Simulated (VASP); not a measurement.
# SiTe2 (P1) in VASP: a series of runs

The runs below take SiTe2 through single point, with PBEsol.

All numbers are computed with VASP 6.6.1; they aren't measurements. Logs are shortened: lines on timing, memory, paths and dates and some standing lists are left out, and cuts for length are marked.

### Step 1. The cell of the first run

The typed cell holds 3 atoms: a = 3.753 Å, b = 3.885 Å, c = 7.156 Å, α = 85.33°, β = 94.90°, γ = 121.21°.

### Step 2. Single point, PBEsol

File INCAR:

```
SYSTEM = SiTe2
ALGO = Normal ; EDIFF = 1E-6
ENCUT = 500 ; GGA = PS
GGA_COMPAT = .FALSE. ; ISIF = 2
ISMEAR = -1 ; LASPH = .TRUE.
LCHARG = .FALSE. ; LREAL = .FALSE.
LWAVE = .FALSE. ; NBANDS = 15
NELM = 120 ; PREC = Accurate
SIGMA = 0.1
```

File KPOINTS:

```
k-points
0
G
  4 4 2
  0 0 0
```

File POSCAR:

```
SiTe2
1.0
    3.7486613239     -0.0761326876     -0.1615797992
   -1.9402654030      3.3624571515      0.1575864770
   -0.3009667102      0.1651737891      7.1473079577
Si Te
1 2
Direct
    0.9977700000      0.9954500000      0.9996600000
    0.3408200000      0.6612300000      0.7749800000
    0.6627700000      0.3355700000      0.2279400000
```

Potentials or basis: VASP PAW PBE potentials, release 64 (Si, Te).

The run is started by

```console
cat potpaw_PBE.64/Si/POTCAR potpaw_PBE.64/Te/POTCAR > POTCAR
mpirun -np 1 vasp_std > vasp.out
```

OUTCAR:

```text
SYSTEM = SiTe2
   EDIFF = 1E-6
   ENCUT = 500
   GGA = PS
   ISIF = 2
   ISMEAR = -1
   LASPH = .TRUE.
   LREAL = .FALSE.
   NELM = 120
   PREC = Accurate

 ion  position               nearest neighbor table
   1  0.998  0.995  1.000-   2 2.59   3 2.62   3 2.67   2 2.68   2 2.89   3 2.90
   2  0.341  0.661  0.775-   1 2.59   1 2.68   1 2.89
   3  0.663  0.336  0.228-   1 2.62   1 2.67   1 2.90

  LATTYP: Found a triclinic cell.
 ALAT       =     3.7529143261
 B/A-ratio  =     0.9994984067
 C/A-ratio  =     1.9066644963
 COS(alpha) =     0.0011174754
 COS(beta)  =     0.0854861196
 COS(gamma) =     0.4638326784

  Lattice vectors:

 A1 = (  -3.7486613239,   0.0761326876,   0.1615797992)
 A2 = (  -1.8083959209,  -3.2863244639,   0.0039933222)
 A3 = (  -0.3009667102,   0.1651737891,   7.1473079577)

Analysis of symmetry for initial positions (statically):
=====================================================================
 Subroutine PRICEL returns:
 Original cell was already a primitive cell.

 Routine SETGRP: Setting up the symmetry group for a
 triclinic supercell.

 Subroutine GETGRP returns: Found  1 space group operations
 (whereof  1 operations were pure point group operations)
 out of a pool of  2 trial point group operations.

The static configuration has the point symmetry C_1 .

Analysis of symmetry for dynamics (positions and initial velocities):
=====================================================================
 Subroutine PRICEL returns:
 Original cell was already a primitive cell.

 Routine SETGRP: Setting up the symmetry group for a
 triclinic supercell.

 Subroutine GETGRP returns: Found  1 space group operations
 (whereof  1 operations were pure point group operations)
 out of a pool of  2 trial point group operations.

The dynamic configuration has the point symmetry C_1 .

 Subroutine INISYM returns: Found  1 space group operations
 (whereof  1 operations are pure point group operations),
 and found     1 'primitive' translations

----------------------------------------------------------------------------------------

                                     Primitive cell

  volume of cell :      88.8283

  direct lattice vectors                    reciprocal lattice vectors
     3.748661324 -0.076132688 -0.161579799     0.270257243  0.155583843  0.007784758
    -1.940265403  3.362457152  0.157586477     0.005825341  0.301077597 -0.006712582
    -0.300966710  0.165173789  7.147307958     0.005981289 -0.003120973  0.140236811

  length of vectors
     3.752914326  3.885303261  7.155548503     0.311938956  0.301208753  0.140399000

  position of ions in fractional coordinates (direct lattice)
     0.997770000  0.995450000  0.999660000
     0.340820000  0.661230000  0.774980000
     0.662770000  0.335570000  0.227940000

  ion indices of the primitive-cell ions
   primitive index   ion index
                 1           1
                 2           2
                 3           3

----------------------------------------------------------------------------------------

 KPOINTS: k-points

Automatic generation of k-mesh.
 Grid dimensions read from file:
 generate k-points for:    4    4    2

 Generating k-lattice:

  Cartesian coordinates                     Fractional coordinates (reciprocal lattice)
     0.067564311  0.038895961  0.001946189     0.250000000 -0.000000000  0.000000000
     0.001456335  0.075269399 -0.001678146     0.000000000  0.250000000  0.000000000
     0.002990645 -0.001560486  0.070118405     0.000000000 -0.000000000  0.500000000

  Length of vectors
     0.077984739  0.075302188  0.070199500

  Shift w.r.t. Gamma in fractional coordinates (k-lattice)
     0.000000000  0.000000000  0.000000000

 Subroutine IBZKPT returns following result:
 ===========================================

 Found     20 irreducible k-points:

 Following reciprocal coordinates:
            Coordinates               Weight
  0.000000  0.000000  0.000000      1.000000
  0.250000 -0.000000  0.000000      2.000000
  0.500000 -0.000000  0.000000      1.000000
 -0.000000  0.250000  0.000000      2.000000
  0.250000  0.250000  0.000000      2.000000
  0.500000  0.250000 -0.000000      2.000000
[... 12 lines left out ...]
  0.250000  0.500000  0.500000      2.000000
  0.500000  0.500000  0.500000      1.000000
   k-points           NKPTS =     20   k-points in BZ     NKDIM =     20   number of bands    NBANDS=     15
   number of dos      NEDOS =    301   number of ions     NIONS =      3
   total plane-waves  NPLWV =  42336
   dimension x,y,z NGX =    28 NGY =   28 NGZ =   54
   dimension x,y,z NGXF=    56 NGYF=   56 NGZF=  108
   ions per type =               1   2
   NGX,Y,Z   is equivalent  to a cutoff of  12.40, 11.98, 12.55 a.u.
   NGXF,Y,Z  is equivalent  to a cutoff of  24.81, 23.96, 25.09 a.u.
 SYSTEM =  SiTe2
   PREC   = accura    normal or accurate (medium, high low for compatibility)
   ISTART =      0    job   : 0-new  1-cont  2-samecut
   ICHARG =      2    charge: 1-file 2-atom 10-const
   ISPIN  =      1    spin polarized calculation?
   LNONCOLLINEAR =      F non collinear calculations
   LSORBIT =      F    spin-orbit coupling
   LASPH  =      T    aspherical Exc in radial PAW
   ENCUT  =  500.0 eV  36.75 Ry    6.06 a.u.   6.84  7.08 13.05*2*pi/ulx,y,z
   NELM   =    120;   NELMIN=  2; NELMDL= -5     # of ELM steps
   EDIFF  = 0.1E-05   stopping-criterion for ELM
   LREAL  =      F    real-space projection
   EDIFFG = 0.1E-04   stopping-criterion for IOM
   NSW    =      0    number of steps for IOM
   IBRION =     -1    ionic relax: 0-MD 1-quasi-New 2-CG
   NFREE  =      0    steps in history (QN), initial steepest desc. (CG)
   ISIF   =      2    stress and relaxation
   ISYM   =      2    0-nonsym 1-usesym 2-fastsym
   POTIM  = 0.5000    time-step for ionic-motion
   TEBEG  =    0.0;   TEEND  =   0.0 temperature during run
   PSTRESS=    0.0 pullay stress
   NELECT =      16.0000    total number of electrons
   NUPDOWN=      -1.0000    fix difference up-down
   EMIN   =  10.00;   EMAX   =-10.00  energy-range for DOS
   EFERMI =   0.00;   METHOD = LEGACY
   ISMEAR =    -1;   SIGMA  =   0.10  broadening in eV -4-tet -1-fermi 0-gaus
   EFERMI_NEDOS =   21; number of points for ismear=-14 and -15
   IALGO  =     38    algorithm
   IMIX   =      4    mixing-type and parameters
     AMIX     =   0.40;   BMIX     =  1.00
     AMIX_MAG =   1.60;   BMIX_MAG =  1.00
  volume/ion in A,a.u.               =      29.61       199.81
  Fermi-wavevector in a.u.,A,eV,Ry     =   0.924551  1.747149 11.630196  0.854795
  Thomas-Fermi vector in A             =   2.050310
   LORBIT       =      0    0 simple, 1 ext, 2 COOP (PROOUT), +10 PAW based schemes
   GGA     = PS    functional components
   LHFCALC =     F    Hartree Fock is set to
   AEXX    =    0.0000 exact exchange contribution
   IVDW    =     0    specifies the selected vdW correction
   LEPSILON=     F    determine dielectric tensor
   LRPA    =     F    only Hartree local field effects (RPA)
 non-spin polarized calculation
  energy-cutoff  :      500.00
  volume of cell :       88.83
 maximum number of plane-waves:      2268
   NGX = 13   NGY = 15   NGZ = 27

 number of electron      16.0000000 magnetization

 Free energy of the ion-electron system (eV)
  ---------------------------------------------------
  ext. energy  EPLUGINS =         0.00000000
  ---------------------------------------------------
  free energy    TOTEN  =       -12.47972356 eV

  energy without entropy =      -12.41785763  energy(sigma->0) =      -12.44879059

 E-fermi :   5.4624     XC(G=0):  -9.1226

 val. band max:        5.4514558317   @ k =   0.0000   0.0000   0.5000
 cond. band min:       5.5198585534   @ k =   0.0000   0.0000   0.5000
 fundamental gap:      0.0684027217
 Fermi energy:         5.4623872320

 k-point     1 :       0.0000    0.0000    0.0000
  band No.  band energies     occupation
      1      -8.0843      2.00000
      2      -6.1298      2.00000
      3      -1.0186      2.00000
      4       4.1076      2.00000
      5       4.4080      1.99995
      6       5.2292      1.82291
      7       5.4172      1.22204
      8       5.5354      0.65027
      9       6.3725      0.00022
     10       7.4103      0.00000
     11       8.7903      0.00000
     12       9.7219      0.00000
     13      10.1022      0.00000
     14      11.8036      0.00000
     15      12.3529      0.00000

 k-point     2 :       0.2500   -0.0000    0.0000
  band No.  band energies     occupation
      1      -7.2981      2.00000
      2      -5.5633      2.00000
      3      -0.9781      2.00000
      4       1.1959      2.00000
      5       2.5505      2.00000
      6       3.3104      2.00000
      7       4.5788      1.99971
      8       5.1957      1.87014
      9       6.4893      0.00007
     10       8.2170      0.00000
     11       9.4027      0.00000
     12       9.9219      0.00000
     13      10.2203      0.00000
     14      12.0155      0.00000
     15      12.8195      0.00000

 k-point     3 :       0.5000   -0.0000    0.0000
  band No.  band energies     occupation
      1      -5.7220      2.00000
      2      -5.0428      2.00000
      3      -2.7298      2.00000
      4       0.1245      2.00000
      5       1.9507      2.00000
      6       2.5605      2.00000
      7       3.9209      2.00000
      8       4.3357      1.99997
      9       5.3150      1.62715
     10       7.6003      0.00000
     11       9.0488      0.00000
     12       9.5768      0.00000
     13      11.2657      0.00000
     14      13.1735      0.00000
     15      13.2451      0.00000
[... 271 lines left out ...]
 k-point    19 :       0.2500    0.5000    0.5000
  band No.  band energies     occupation
      1      -6.1781      2.00000
      2      -5.2672      2.00000
      3      -1.9009      2.00000
      4       0.5285      2.00000
      5       1.3184      2.00000
      6       1.8863      2.00000
      7       3.6463      2.00000
      8       4.5390      1.99980
      9       6.9469      0.00000
     10       8.0280      0.00000
     11       9.6213      0.00000
     12      10.1191      0.00000
     13      11.1812      0.00000
     14      11.8816      0.00000
     15      13.4274      0.00000

 k-point    20 :       0.5000    0.5000    0.5000
  band No.  band energies     occupation
      1      -6.0397      2.00000
      2      -5.5695      2.00000
      3      -1.8241      2.00000
      4      -0.1605      2.00000
      5       2.5837      2.00000
      6       3.1748      2.00000
      7       3.5873      2.00000
      8       4.8079      1.99713
      9       4.8656      1.99489
     10       7.6096      0.00000
     11       9.2274      0.00000
     12       9.3223      0.00000
     13      10.2698      0.00000
     14      13.4188      0.00000
     15      13.7403      0.00000

------------------------ aborting loop because EDIFF is reached ----------------------------------------

  FORCE on cell =-STRESS in cart. coord.  units (eV):
  Direction    XX          YY          ZZ          XY          YZ          ZX
  --------------------------------------------------------------------------------------
  -------------------------------------------------------------------------------------
  Total       -0.3752357      0.1940836     -0.0892361      0.9668545     -0.5342874      1.6018897
  in kB       -6.7680490      3.5006449     -1.6095324     17.4389533     -9.6368309     28.8929508
  external PRESSURE =      -1.6256455 kB  Pullay stress =       0.0000000 kB

 VOLUME and BASIS-vectors are now :
 -----------------------------------------------------------------------------
  energy-cutoff  :      500.00
  volume of cell :       88.83
      direct lattice vectors                 reciprocal lattice vectors
     3.748661324 -0.076132688 -0.161579799     0.270257243  0.155583843  0.007784758
    -1.940265403  3.362457152  0.157586477     0.005825341  0.301077597 -0.006712582
    -0.300966710  0.165173789  7.147307958     0.005981289 -0.003120973  0.140236811

 POSITION                                       TOTAL-FORCE (eV/Angst)
 -----------------------------------------------------------------------------------
      1.50800      3.43631      7.14053         0.118294      0.036114      0.115967
     -0.23859      2.32542      5.58815        -0.535069      0.127908     -0.154758
      1.76480      1.11553      1.57495         0.416774     -0.164022      0.038791
 -----------------------------------------------------------------------------------
    total drift:                               -0.000029     -0.000050     -0.000019

  FREE ENERGIE OF THE ION-ELECTRON SYSTEM (eV)
  ---------------------------------------------------
  free  energy   TOTEN  =       -12.4797235597 eV

  energy  without entropy=      -12.4178576277  energy(sigma->0) =      -12.44879059
```

Run time: 12 s. Hardware: 1 thread of Intel Xeon 6975P-C (Granite Rapids), shared host; peak memory 0.2 GiB.

Results:

```
Free energy            : -12.4797 eV
Pressure               : -0.2 GPa
Largest force          : 0.571 eV/Å
Band gap on the k mesh : zero (bands 8 and 9 overlap by 0.67 eV)
```

Forces on the atoms (eV/Å):
```
Si   0.118  0.036  0.116
Te  -0.535  0.128 -0.155
Te   0.417 -0.164  0.039
```

Caveat: the k points lie up to 0.47 Å⁻¹ apart, too coarse for converged energies and pressures of a metal; the PAW data sets were made with another functional, which shifts forces and pressure a little; spin-orbit coupling is left out, which moves the levels of the heavy elements.

(Continued in part 2 of 2.)
